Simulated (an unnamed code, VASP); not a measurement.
**SnAs: VASP beside the unnamed code**

Aim: how closely do two programs agree when they are given the same cell, functional and k mesh? The cell is taken from a series of VASP runs on this material, whose earlier steps may have relaxed, scaled or displaced it; both programs get it as it stands.

Main program and level: unnamed code; plane waves, with VASP 6.6.1 beside it; zone-centre phonons at LDA.

## Step 1: The structure

It takes space group Fm-3m (No. 225, cubic). Conventional cell: a = 5.681 Å, b = 5.681 Å, c = 5.681 Å, α = 90.00°, β = 90.00°, γ = 90.00°. Nearest to Sn lie 6 As at 2.84 Å. As has 6 Sn at 2.84 Å nearest. Farther neighbours are not listed.

## Step 2: unnamed code: zone-centre phonons, LDA

The unnamed code runs on its default PAW (the set named soft_2) files.

Second derivatives magnify differences that forces hide, and they need a tight electronic threshold.

input.yaml

```yaml
crystal:
  lattice:
    - [0.0, 2.8405, 2.8405]
    - [2.8405, 0.0, 2.8405]
    - [2.8405, 2.8405, 0.0]
  atoms:
    - { symbol: Sn, position: [0.0, 0.0, 0.0] }
    - { symbol: As, position: [0.5, 0.5, 0.5] }
hamiltonian:
  xc: lda
  pseudopotentials: { kind: paw }
kpoints:
  mp_grid: { grid: [12, 12, 12] }
scf:
  occupations: { method: methfessel_paxton, width: 0.15 }
phonons:
  method: dfpt
  qpoints: [[0, 0, 0]]
```

The run is started by

```bash
$ dft run input.yaml --threads 4 --pin off --max-ram 9216MiB --backend cpu --events-out ev --progress --plain --runs-dir out
```

Numbers of over 12 decimals in the logs are rounded to 6 here.

The program printed:

```text
Engine: dft, aarch64-unknown-linux-gnu
Pseudopotentials: kind: paw
Pseudopotential: Sn, paw, valence charge 14, recommended cutoff 420 eV (normal), Sn.paw
Pseudopotential: As, paw, valence charge 15, recommended cutoff 420 eV (normal), As.paw
Functional definition: SPW92
  exchange = slater_x
  correlation = pw_c
Crystal: 2 atoms, lattice volume = 45.837 Å³
Basis set: ecut = 420 eV, 893 PW (Γ), exchange–correlation on 54×54×54 points (8 copies of the dense FFT grid, shifted against one another)
Bands: 19, of which v1, the nominal top of the filled ones, is band 15 counted from 1 (14 counted from 0)
Symmetry: 48 space group operations
k-points: 163 of 1728 (irreducible under 8 space group operations, time reversal used)
Non-local potential: Sn, projectors of the file, l = 0: 2, l = 1: 2, l = 2: 2, l = 3: 2
Non-local potential: As, projectors of the file, l = 0: 2, l = 1: 2, l = 2: 3, l = 3: 1
PAW form: soft (Blöchl's): semilocal exchange-correlation on the pseudo side does not see the compensation charge
PAW frozen core: Sn, regenerated for the run's functional, and the local potential with it (the file was generated under x = pbe(κ = 0.804, μ = 0.219515), c = pbe(β = 0.066725))
PAW frozen core: As, regenerated for the run's functional, and the local potential with it (the file was generated under x = pbe(κ = 0.804, μ = 0.219515), c = pbe(β = 0.066725))
PAW one-centre angular grid: Sn, 590 points (default); XC on 64 Gauss nodes
PAW one-centre angular grid: As, 590 points (default); XC on 64 Gauss nodes
Initial density: superposition of atomic densities (neutral atoms: chi_scale 0, normalization atom), corrected by the library's trained network
Initial wavefunctions: pseudopotential atomic-orbital guess
Functional: x = slater, c = lda
SCF iter   1: F=—  HF=-10653.397697 eV  |F-HF|=—  |Δ(HF+E_count)|=         —  Δρ=5.90e-3  dr2=7.91e-3  ethr=1.77e-3  ⟨swp⟩=5.2  Hψ=14528  notcnv=0
preconditioner: auto → none  [insulator: Δε(μ)=0.131 eV  Ē_g=18.386 eV  σ=0.150 eV  W_gap=0.65  n_scr=14 (ndim 8)  ℏωp=23.9 eV  f_vac=0.000  D(μ)=0.36/eV (n_scr^D=0)  ε∞_Penn≈2.7]
SCF iter   2: F=—  HF=-10653.393056 eV  |F-HF|=—  |Δ(HF+E_count)|=   4.64e-3  S|Δr|=    0.00e0  Δρ=2.51e-3  dr2=1.32e-3  ethr=2.73e-5  ⟨swp⟩=2.3  Hψ=6639  notcnv=0
SCF iter   3: F=—  HF=-10653.392655 eV  |F-HF|=—  |Δ(HF+E_count)|=   4.01e-4  S|Δr|=    0.00e0  Δρ=3.95e-4  dr2=1.16e-4  ethr=4.55e-6  ⟨swp⟩=2.0  Hψ=3930  notcnv=0
SCF iter   4: F=—  HF=-10653.392604 eV  |F-HF|=—  |Δ(HF+E_count)|=   5.16e-5  S|Δr|=    0.00e0  Δρ=1.39e-4  dr2=5.09e-6  ethr=3.99e-7  ⟨swp⟩=2.0  Hψ=5437  notcnv=0
SCF iter   5: F=—  HF=-10653.392603 eV  |F-HF|=—  |Δ(HF+E_count)|=   6.49e-7  S|Δr|=    0.00e0  Δρ=3.43e-5  dr2=3.28e-7  ethr=1.75e-8  ⟨swp⟩=2.0  Hψ=4631  notcnv=0
SCF iter   6: F=—  HF=-10653.392603 eV  |F-HF|=—  |Δ(HF+E_count)|=   5.87e-8  S|Δr|=    0.00e0  Δρ=8.02e-6  dr2=1.51e-8  ethr=1.13e-9  ⟨swp⟩=2.0  Hψ=4533  notcnv=0
SCF iter   7: F=—  HF=-10653.392603 eV  |F-HF|=—  |Δ(HF+E_count)|=   5.40e-9  S|Δr|=    0.00e0  Δρ=1.10e-6  dr2=2.71e-10  ethr=5.20e-11  ⟨swp⟩=2.0  Hψ=4087  notcnv=0
SCF iter   8: F=-10653.392603 eV  HF=-10653.392603 eV  |F-HF|=1.82e-12  |Δ(HF+E_count)|=  3.82e-11  S|Δr|=    0.00e0  Δρ=1.72e-7  dr2=6.33e-12  ethr=1.00e-12  ⟨swp⟩=4.6  Hψ=14794  notcnv=0
SCF 1 converged in 8 iterations: F = -10653.392603 eV  dr2 = 6.33e-12
  greatest PAW one-centre occupation: 0.999 electrons in one spin orbital (limit 2), on the As atom at site 1 (counted from 0), in its partial waves of l = 2
DFPT response loops at Γ: preconditioner auto → Kerker (q_TF=auto, 2.528 Å⁻¹) (partly filled bands, converged f_vac=0.000); β = 1.00, the filter's whole step (`scf.mixing.beta` (0.50) is not read by the response loops under this deck's `scf.mixing.preconditioner`; to damp them name `kerker` or `kerker_dos`, under which they read `scf.mixing.beta`, and type it under 1.00, their step now; both keys bind the ground state too); Broyden in place of MSR1
SCF converged after 8 iterations
Stability not checked: this state was not tested for a lower state beside it, because cold or Methfessel-Paxton smearing, or corrected tetrahedra, fill the levels in a way that the test cannot read (fill_not_monotonic; see scf.lower_state_search)
Free energy (F): -10653.392603 eV
Harris-Foulkes:  -10653.392603 eV  (|F-HF|=1.82e-12)
Internal energy: -10653.393137 eV  (E = F + TS)
E sigma→0 (E₀):  -10653.392736 eV
Entropy (-TS):   0.000534 eV (0.267 meV/atom)
Fermi energy:    11.155457 eV
--- Per-component energies (eV) ---
  E_band       = -297.947141
  E_kinetic    = 292.500647
  E_local      = -2453.077358  (includes V_loc(G=0)·N_el)
  E_nonlocal   = -693.295725
  E_hartree    = 1431.572137
  E_xc         = -458.881813
  E_vxc        = -179.340539  (∫ρ·V_xc dr)
  E_paw        = -5748.384305  (= ΣΔE_a)
  E_vpaw       = -127.878386  (= ΣTr[D̂ρ^β])
  E_aug_tail   = 0.000010  (compensation charges beyond the density's cutoff)
  E_ewald      = -3026.326858
  E_core_change = 2.500128  (= ΣΔE_core)
  E_smearing   = 0.000534  (= −TS)
  E_closure    = 0.000000  (closes the sum)
  Σ components = -10653.392603   (vs F -10653.392603, Δ=0.00e0)
--- Band table (eV; the first three rows and the last of 163) ---
  k-point 0: bands = [... 11 lower, 8.4271, 10.0006, 10.0006, 10.0006, 16.6228, 16.6228, 16.6228, 17.2299]
  k-point 1: bands = [... 11 lower, 7.6873, 10.0103, 10.0103, 10.5753, 16.0764, 16.0829, 16.0829, 17.2266]
  k-point 2: bands = [... 11 lower, 6.4312, 10.0480, 10.0480, 11.3151, 15.0986, 15.0986, 15.2582, 17.2661]
  k-point 162: bands = [... 11 lower, 3.9093, 6.1884, 6.1884, 12.0479, 13.2854, 17.1576, 17.1576, 20.0554]
--- Phonons (Γ-DFPT): 2 representative perturbations + reference, on 163 of 1728 k-points (Σ response iterations 5) ---
  k mesh reduced under 8 symmetry operations, with k and −k counted as one. Each operation leaves every solved perturbation unchanged. A smaller set is not used because it would not reduce the number of displacements times k-points to solve
  ASR residual: 3.544e-4 → 0.000e0 eV/Å²; symmetrization residual: 1.462e-6 eV/Å²
  ASR residual per site (eV/Å²): 3.54e-4 5.97e-5
  Γ frequencies (cm⁻¹): 0.00 0.00 0.00 92.42 92.42 92.42
  non-analytic LO–TO correction: not included (Born effective charges unavailable; polar crystals: no LO–TO splitting at Γ)
--- Phonons (arbitrary-q DFPT): 1 explicit q-point ---
  q = [0, 0, 0] (of the zone-centre solve; hermiticity 2.03e-6, symmetrization 1.23e-12): -0.00 0.00 0.00 92.42 92.42 92.42
  sum rule: each row above includes the acoustic sum rule's correction from the zone centre's row sums; it moved no ω² by more than (0.90 cm⁻¹)²
```

The job ended after 11 s (4 threads of Arm Neoverse V1, shared host; peak memory 0.7 GiB; 40 s of CPU time).

## Step 3: VASP: zone-centre phonons, LDA

The same cell, functional (in two slightly different forms), mesh and smearing now go to VASP, with its own data sets and cutoff.

Lines of VASP's logs that name or quote its potential files are left out.

INCAR

```
SYSTEM = SnAs
PREC = Accurate
ENCUT = 450
EDIFF = 1E-08
NELM = 100
ISMEAR = 1
SIGMA = 0.15
LREAL = .FALSE.
ALGO = Normal
GGA = CA
NBANDS = 15
LORBIT = 11
LWAVE = .FALSE.
LCHARG = .FALSE.
KPAR = 2
IBRION = 8
ISIF = 2
```

POSCAR

```
SnAs
1.0
    0.0000000000      2.8405000000      2.8405000000
    2.8405000000      0.0000000000      2.8405000000
    2.8405000000      2.8405000000      0.0000000000
Sn As
1 1
Direct
    0.0000000000      0.0000000000      0.0000000000
    0.5000000000      0.5000000000      0.5000000000
```

KPOINTS

```
Automatic mesh
0
Gamma
12 12 12
0 0 0
```

PAW data sets: Sn_d and As (LDA family, release 64).

The run is started by

```bash
$ mpirun -np 2 vasp_std
```

The program printed:

```text
[banner, memory and clock lines left out]
running    2 mpi-ranks, on    1 nodes
 distrk:  each k-point on    1 cores,    2 groups
 distr:  one band on    1 cores,    1 groups

 POSCAR found type information on POSCAR SnAs
 POSCAR found :  2 types and       2 ions
 LDA part: xc-table for (Slater(with rela. corr.)+CA(PZ))
 , standard interpolation
 POSCAR, INCAR and KPOINTS ok, starting setup
 FFT: planning ... GRIDC
 FFT: planning ... GRID_SOFT
 FFT: planning ... GRID
 WAVECAR not read
 entering main loop
       N       E                     dE             d eps       ncg     rms          rms(c)
DAV:   1     0.109302181366E+03    0.10930E+03   -0.85797E+03  2223   0.145E+03
DAV:   2    -0.166000655598E+01   -0.11096E+03   -0.10805E+03  2328   0.348E+02
DAV:   3    -0.100121580565E+02   -0.83522E+01   -0.83100E+01  2783   0.849E+01
DAV:   4    -0.101899451187E+02   -0.17779E+00   -0.17774E+00  2496   0.136E+01
DAV:   5    -0.101961210965E+02   -0.61760E-02   -0.61758E-02  3170   0.237E+00    0.293E+00
DAV:   6    -0.100848847140E+02    0.11124E+00   -0.19887E-01  3265   0.451E+00    0.174E+00
DAV:   7    -0.100728995371E+02    0.11985E-01   -0.46946E-02  2891   0.155E+00    0.563E-01
DAV:   8    -0.100711569933E+02    0.17425E-02   -0.41225E-03  2756   0.732E-01    0.705E-02
DAV:   9    -0.100711047780E+02    0.52215E-04   -0.34663E-04  2766   0.216E-01    0.628E-02
DAV:  10    -0.100711052781E+02   -0.50008E-06   -0.26512E-05  2629   0.378E-02    0.351E-02
DAV:  11    -0.100711039414E+02    0.13367E-05   -0.64322E-06  3199   0.228E-02    0.103E-02
DAV:  12    -0.100711039920E+02   -0.50597E-07   -0.12878E-06  2867   0.139E-02    0.324E-03
DAV:  13    -0.100711039854E+02    0.66302E-08   -0.40336E-08  2538   0.193E-03
   1 F= -.10071104E+02 E0= -.10071290E+02  d E =0.557982E-03
 Linear response reoptimize wavefunctions to high precision
DAV:   1    -0.100711039673E+02    0.18134E-07   -0.66064E-08  3011   0.307E-03
DAV:   2    -0.100711039677E+02   -0.45247E-09   -0.39234E-09  2496   0.405E-04
DAV:   3    -0.100711039677E+02    0.15007E-10   -0.18135E-11  1556   0.434E-05
 Linear response DOF=           2
 Linear response progress:
  Degree of freedom:   1/  2
       N       E                     dE             d eps       ncg     rms          rms(c)
RMM:   1    -0.214064167514E+00   -0.21406E+00    0.58865E-01  5930   0.123E+01
RMM:   2    -0.220043477973E+00   -0.59793E-02   -0.11627E-02  8595   0.961E-01    0.546E-02
RMM:   3    -0.220084310280E+00   -0.40832E-04   -0.91681E-04  9192   0.253E-01    0.284E-02
RMM:   4    -0.219980462100E+00    0.10385E-03   -0.59879E-05  9387   0.687E-02    0.926E-03
RMM:   5    -0.219961058275E+00    0.19404E-04   -0.83467E-06  9446   0.223E-02    0.289E-03
RMM:   6    -0.219963421411E+00   -0.23631E-05   -0.14479E-06  9663   0.730E-03    0.125E-03
RMM:   7    -0.219964240072E+00   -0.81866E-06   -0.33170E-07  9732   0.284E-03    0.705E-04
RMM:   8    -0.219963246650E+00    0.99342E-06    0.78269E-07  9413   0.120E-03    0.837E-05
RMM:   9    -0.219962837777E+00    0.40887E-06    0.11228E-06  9981   0.563E-04    0.475E-05
RMM:  10    -0.219962880610E+00   -0.42833E-07    0.12524E-06 10352   0.271E-04    0.529E-05
RMM:  11    -0.219962812432E+00    0.68178E-07    0.72154E-07  9919   0.145E-04    0.406E-05
RMM:  12    -0.219962710572E+00    0.10186E-06    0.38827E-07  9787   0.778E-05    0.385E-05
RMM:  13    -0.219962639567E+00    0.71005E-07    0.19371E-07  9676   0.452E-05    0.339E-05
RMM:  14    -0.219962518507E+00    0.12106E-06    0.98414E-08  9527   0.319E-05    0.236E-05
RMM:  15    -0.219962469972E+00    0.48535E-07    0.43522E-08 10106   0.206E-05    0.192E-05
RMM:  16    -0.219962372491E+00    0.97481E-07    0.23934E-08  9881   0.183E-05    0.101E-05
RMM:  17    -0.219962291179E+00    0.81311E-07    0.70308E-09 10372   0.162E-05    0.225E-06
RMM:  18    -0.219962279794E+00    0.11385E-07    0.26265E-09  8899   0.115E-05    0.115E-06
RMM:  19    -0.219962270200E+00    0.95941E-08    0.13156E-09  7254   0.102E-05    0.173E-07
 first order change of Fermi-energy  -0.34292E-03
 force on displaced ion       1 direction 1 :  -1.479   0.000   0.000
 Linear response progress:
  Degree of freedom:   2/  2
       N       E                     dE             d eps       ncg     rms          rms(c)
RMM:   1    -0.432308000116E-01   -0.43231E-01    0.74359E-02 10233   0.103E+00
RMM:   2    -0.441229982326E-01   -0.89220E-03   -0.16777E-03  8899   0.222E-01    0.632E-02
RMM:   3    -0.442524948794E-01   -0.12950E-03   -0.14416E-04  9064   0.630E-02    0.346E-02
RMM:   4    -0.444614952074E-01   -0.20900E-03   -0.28077E-05  9103   0.321E-02    0.572E-03
RMM:   5    -0.444935079250E-01   -0.32013E-04   -0.17026E-06  9226   0.894E-03    0.228E-03
RMM:   6    -0.444827810509E-01    0.10727E-04   -0.10151E-07  9286   0.225E-03    0.983E-04
RMM:   7    -0.444801102530E-01    0.26708E-05   -0.49884E-09  9389   0.615E-04    0.665E-05
RMM:   8    -0.444800080585E-01    0.10219E-06    0.68641E-08  9705   0.153E-04    0.178E-05
RMM:   9    -0.444799509254E-01    0.57133E-07    0.22771E-07  9873   0.497E-05    0.507E-06
RMM:  10    -0.444799544041E-01   -0.34787E-08   -0.83246E-08 10120   0.141E-05    0.277E-06
 first order change of Fermi-energy   0.70732E-03
 force on displaced ion       2 direction 1 :  -1.495   0.000   0.000
 Linear response finished
```

From OUTCAR (step 3):

```text
ion  position               nearest neighbor table
   1  0.000  0.000  0.000-   2 2.84   2 2.84   2 2.84   2 2.84   2 2.84   2 2.84
   2  0.500  0.500  0.500-   1 2.84   1 2.84   1 2.84   1 2.84   1 2.84   1 2.84

  LATTYP: Found a face centered cubic cell.
 ALAT       =     5.6810000000

 Subroutine GETGRP returns: Found 48 space group operations
 (whereof 48 operations were pure point group operations)

The static configuration has the point symmetry O_h .

 Found     72 irreducible k-points:

   k-points           NKPTS =     72   k-points in BZ     NKDIM =     72   number of bands    NBANDS=     15

   dimension x,y,z NGX =    28 NGY =   28 NGZ =   28
   dimension x,y,z NGXF=    56 NGYF=   56 NGZF=   56

   ENCUT  =  450.0 eV  33.07 Ry    5.75 a.u.   6.95  6.95  6.95*2*pi/ulx,y,z

   NELECT =      19.0000    total number of electrons

 k-points in reciprocal lattice and weights: Automatic mesh
   0.00000000  0.00000000  0.00000000       0.001
   0.08333333  0.00000000  0.00000000       0.005
   0.16666667  0.00000000  0.00000000       0.005
   0.25000000  0.00000000  0.00000000       0.005
   0.33333333  0.00000000  0.00000000       0.005
   0.41666667  0.00000000  0.00000000       0.005
   0.50000000  0.00000000  0.00000000       0.002
   0.08333333  0.08333333  0.00000000       0.003
   0.16666667  0.08333333  0.00000000       0.014
[...]
-0.33333333  0.50000000  0.16666667       0.007
  -0.25000000  0.50000000  0.25000000       0.003

 average (electrostatic) potential at core
       1 -99.6489       2 -50.7721

  Total       -0.0888085     -0.0888085     -0.0888085      0.0000000      0.0000000     -0.0000000
  in kB       -3.1042090     -3.1042090     -3.1042090      0.0000000      0.0000000     -0.0000000
  external PRESSURE =      -3.1042090 kB  Pullay stress =       0.0000000 kB

  energy-cutoff  :      450.00
  volume of cell :       45.84
      direct lattice vectors                 reciprocal lattice vectors
     0.000000000  2.840500000  2.840500000    -0.176025348  0.176025348  0.176025348
     2.840500000  0.000000000  2.840500000     0.176025348 -0.176025348  0.176025348
     2.840500000  2.840500000  0.000000000     0.176025348  0.176025348 -0.176025348

 POSITION                                       TOTAL-FORCE (eV/Angst)
 -----------------------------------------------------------------------------------
      0.00000      0.00000      0.00000        -0.000000     -0.000000      0.000000
      2.84050      2.84050      2.84050         0.000000      0.000000     -0.000000
 -----------------------------------------------------------------------------------
    total drift:                               -0.000000      0.000000      0.000000

 Eigenvectors and eigenvalues of the dynamical matrix
 ----------------------------------------------------

   1 f  =    2.814901 THz    17.686546 2PiTHz   93.895000 cm-1    11.641491 meV
             X         Y         Z           dx          dy          dz
      0.000000  0.000000  0.000000     0.619976    0.000000    0.000000
      2.840500  2.840500  2.840500    -0.784621   -0.000000    0.000000

   2 f  =    2.814901 THz    17.686546 2PiTHz   93.895000 cm-1    11.641491 meV
             X         Y         Z           dx          dy          dz
      0.000000  0.000000  0.000000    -0.000000    0.619976   -0.000000
      2.840500  2.840500  2.840500     0.000000   -0.784621    0.000000

   3 f  =    2.814901 THz    17.686546 2PiTHz   93.895000 cm-1    11.641491 meV
             X         Y         Z           dx          dy          dz
      0.000000  0.000000  0.000000     0.000000    0.000000   -0.619976
      2.840500  2.840500  2.840500     0.000000    0.000000    0.784621

   4 f/i=    0.007402 THz     0.046510 2PiTHz    0.246915 cm-1     0.030614 meV
             X         Y         Z           dx          dy          dz
      0.000000  0.000000  0.000000    -0.724510    0.272104   -0.129131
      2.840500  2.840500  2.840500    -0.572478    0.215006   -0.102034

   5 f/i=    0.007402 THz     0.046510 2PiTHz    0.246915 cm-1     0.030614 meV
             X         Y         Z           dx          dy          dz
      0.000000  0.000000  0.000000     0.152890    0.042426   -0.768411
      2.840500  2.840500  2.840500     0.120807    0.033523   -0.607167

   6 f/i=    0.007402 THz     0.046510 2PiTHz    0.246915 cm-1     0.030614 meV
             X         Y         Z           dx          dy          dz
      0.000000  0.000000  0.000000    -0.259500   -0.734704   -0.092197
      2.840500  2.840500  2.840500    -0.205046   -0.580533   -0.072851

 ELASTIC MODULI CONTR FROM IONIC RELAXATION (kBar)
 Direction    XX          YY          ZZ          XY          YZ          ZX
 --------------------------------------------------------------------------------
 XX           0.0000      0.0000      0.0000      0.0000      0.0000      0.0000
 YY           0.0000      0.0000      0.0000      0.0000      0.0000      0.0000
 ZZ           0.0000      0.0000      0.0000      0.0000      0.0000      0.0000
 XY           0.0000      0.0000      0.0000      0.0000      0.0000      0.0000
 YZ           0.0000      0.0000      0.0000      0.0000      0.0000      0.0000
 ZX           0.0000      0.0000      0.0000      0.0000      0.0000      0.0000
 --------------------------------------------------------------------------------
```

## Step 4: Comparison

Known differences besides the potentials themselves: the two LDA forms differ slightly; the data sets hold 29 valence electrons in the unnamed code (default PAW (the set named soft_2) files) and 19 in VASP; the cutoff is 420 eV in the unnamed code and 450 eV in VASP; VASP's log shows a relativistic correction to its local exchange, the unnamed code's none. Total energies have different zeros and are not compared.

Compared:

| quantity | unnamed code | VASP | difference |
| --- | --- | --- | --- |
| optical mode 1 to 3 (cm⁻¹) | 92.4 | 93.9 | -1.57 % |

Modes are paired by rising frequency and degeneracy, not by their patterns, so a pair may still set unlike modes beside each other.

## Step 5: Results

* r.m.s. difference of the optical zone-centre modes, each program's sorted by frequency (zone-centre phonons, LDA): 1.5 cm⁻¹
* difference in optical mode 1 to 3 (zone-centre phonons, LDA): -1.6 %

What this shows: The r.m.s. difference of the optical zone-centre modes, each program's sorted by frequency is 1.5 cm⁻¹ (zone-centre phonons, LDA). Among the rows given in per cent, the largest difference of the zone-centre phonons, LDA pair is in optical mode 1 to 3, -1.6 %. Such differences can come from data sets, numerical settings and the points named under the comparisons, not from the functional's error against experiment.

[Lines on the potential files, build, host, timing and source positions are cut from VASP's logs without a mark.]

[Logs are printed without paths, hosts, clocks, repeated set-up lines and the standing remarks that a program may print on its own settings, such as how far it seeks lower states.]

[Hosts, paths, dates, database ids (printed as entryN), source tags and the programs' standing remarks are cut or masked in the printed files.]
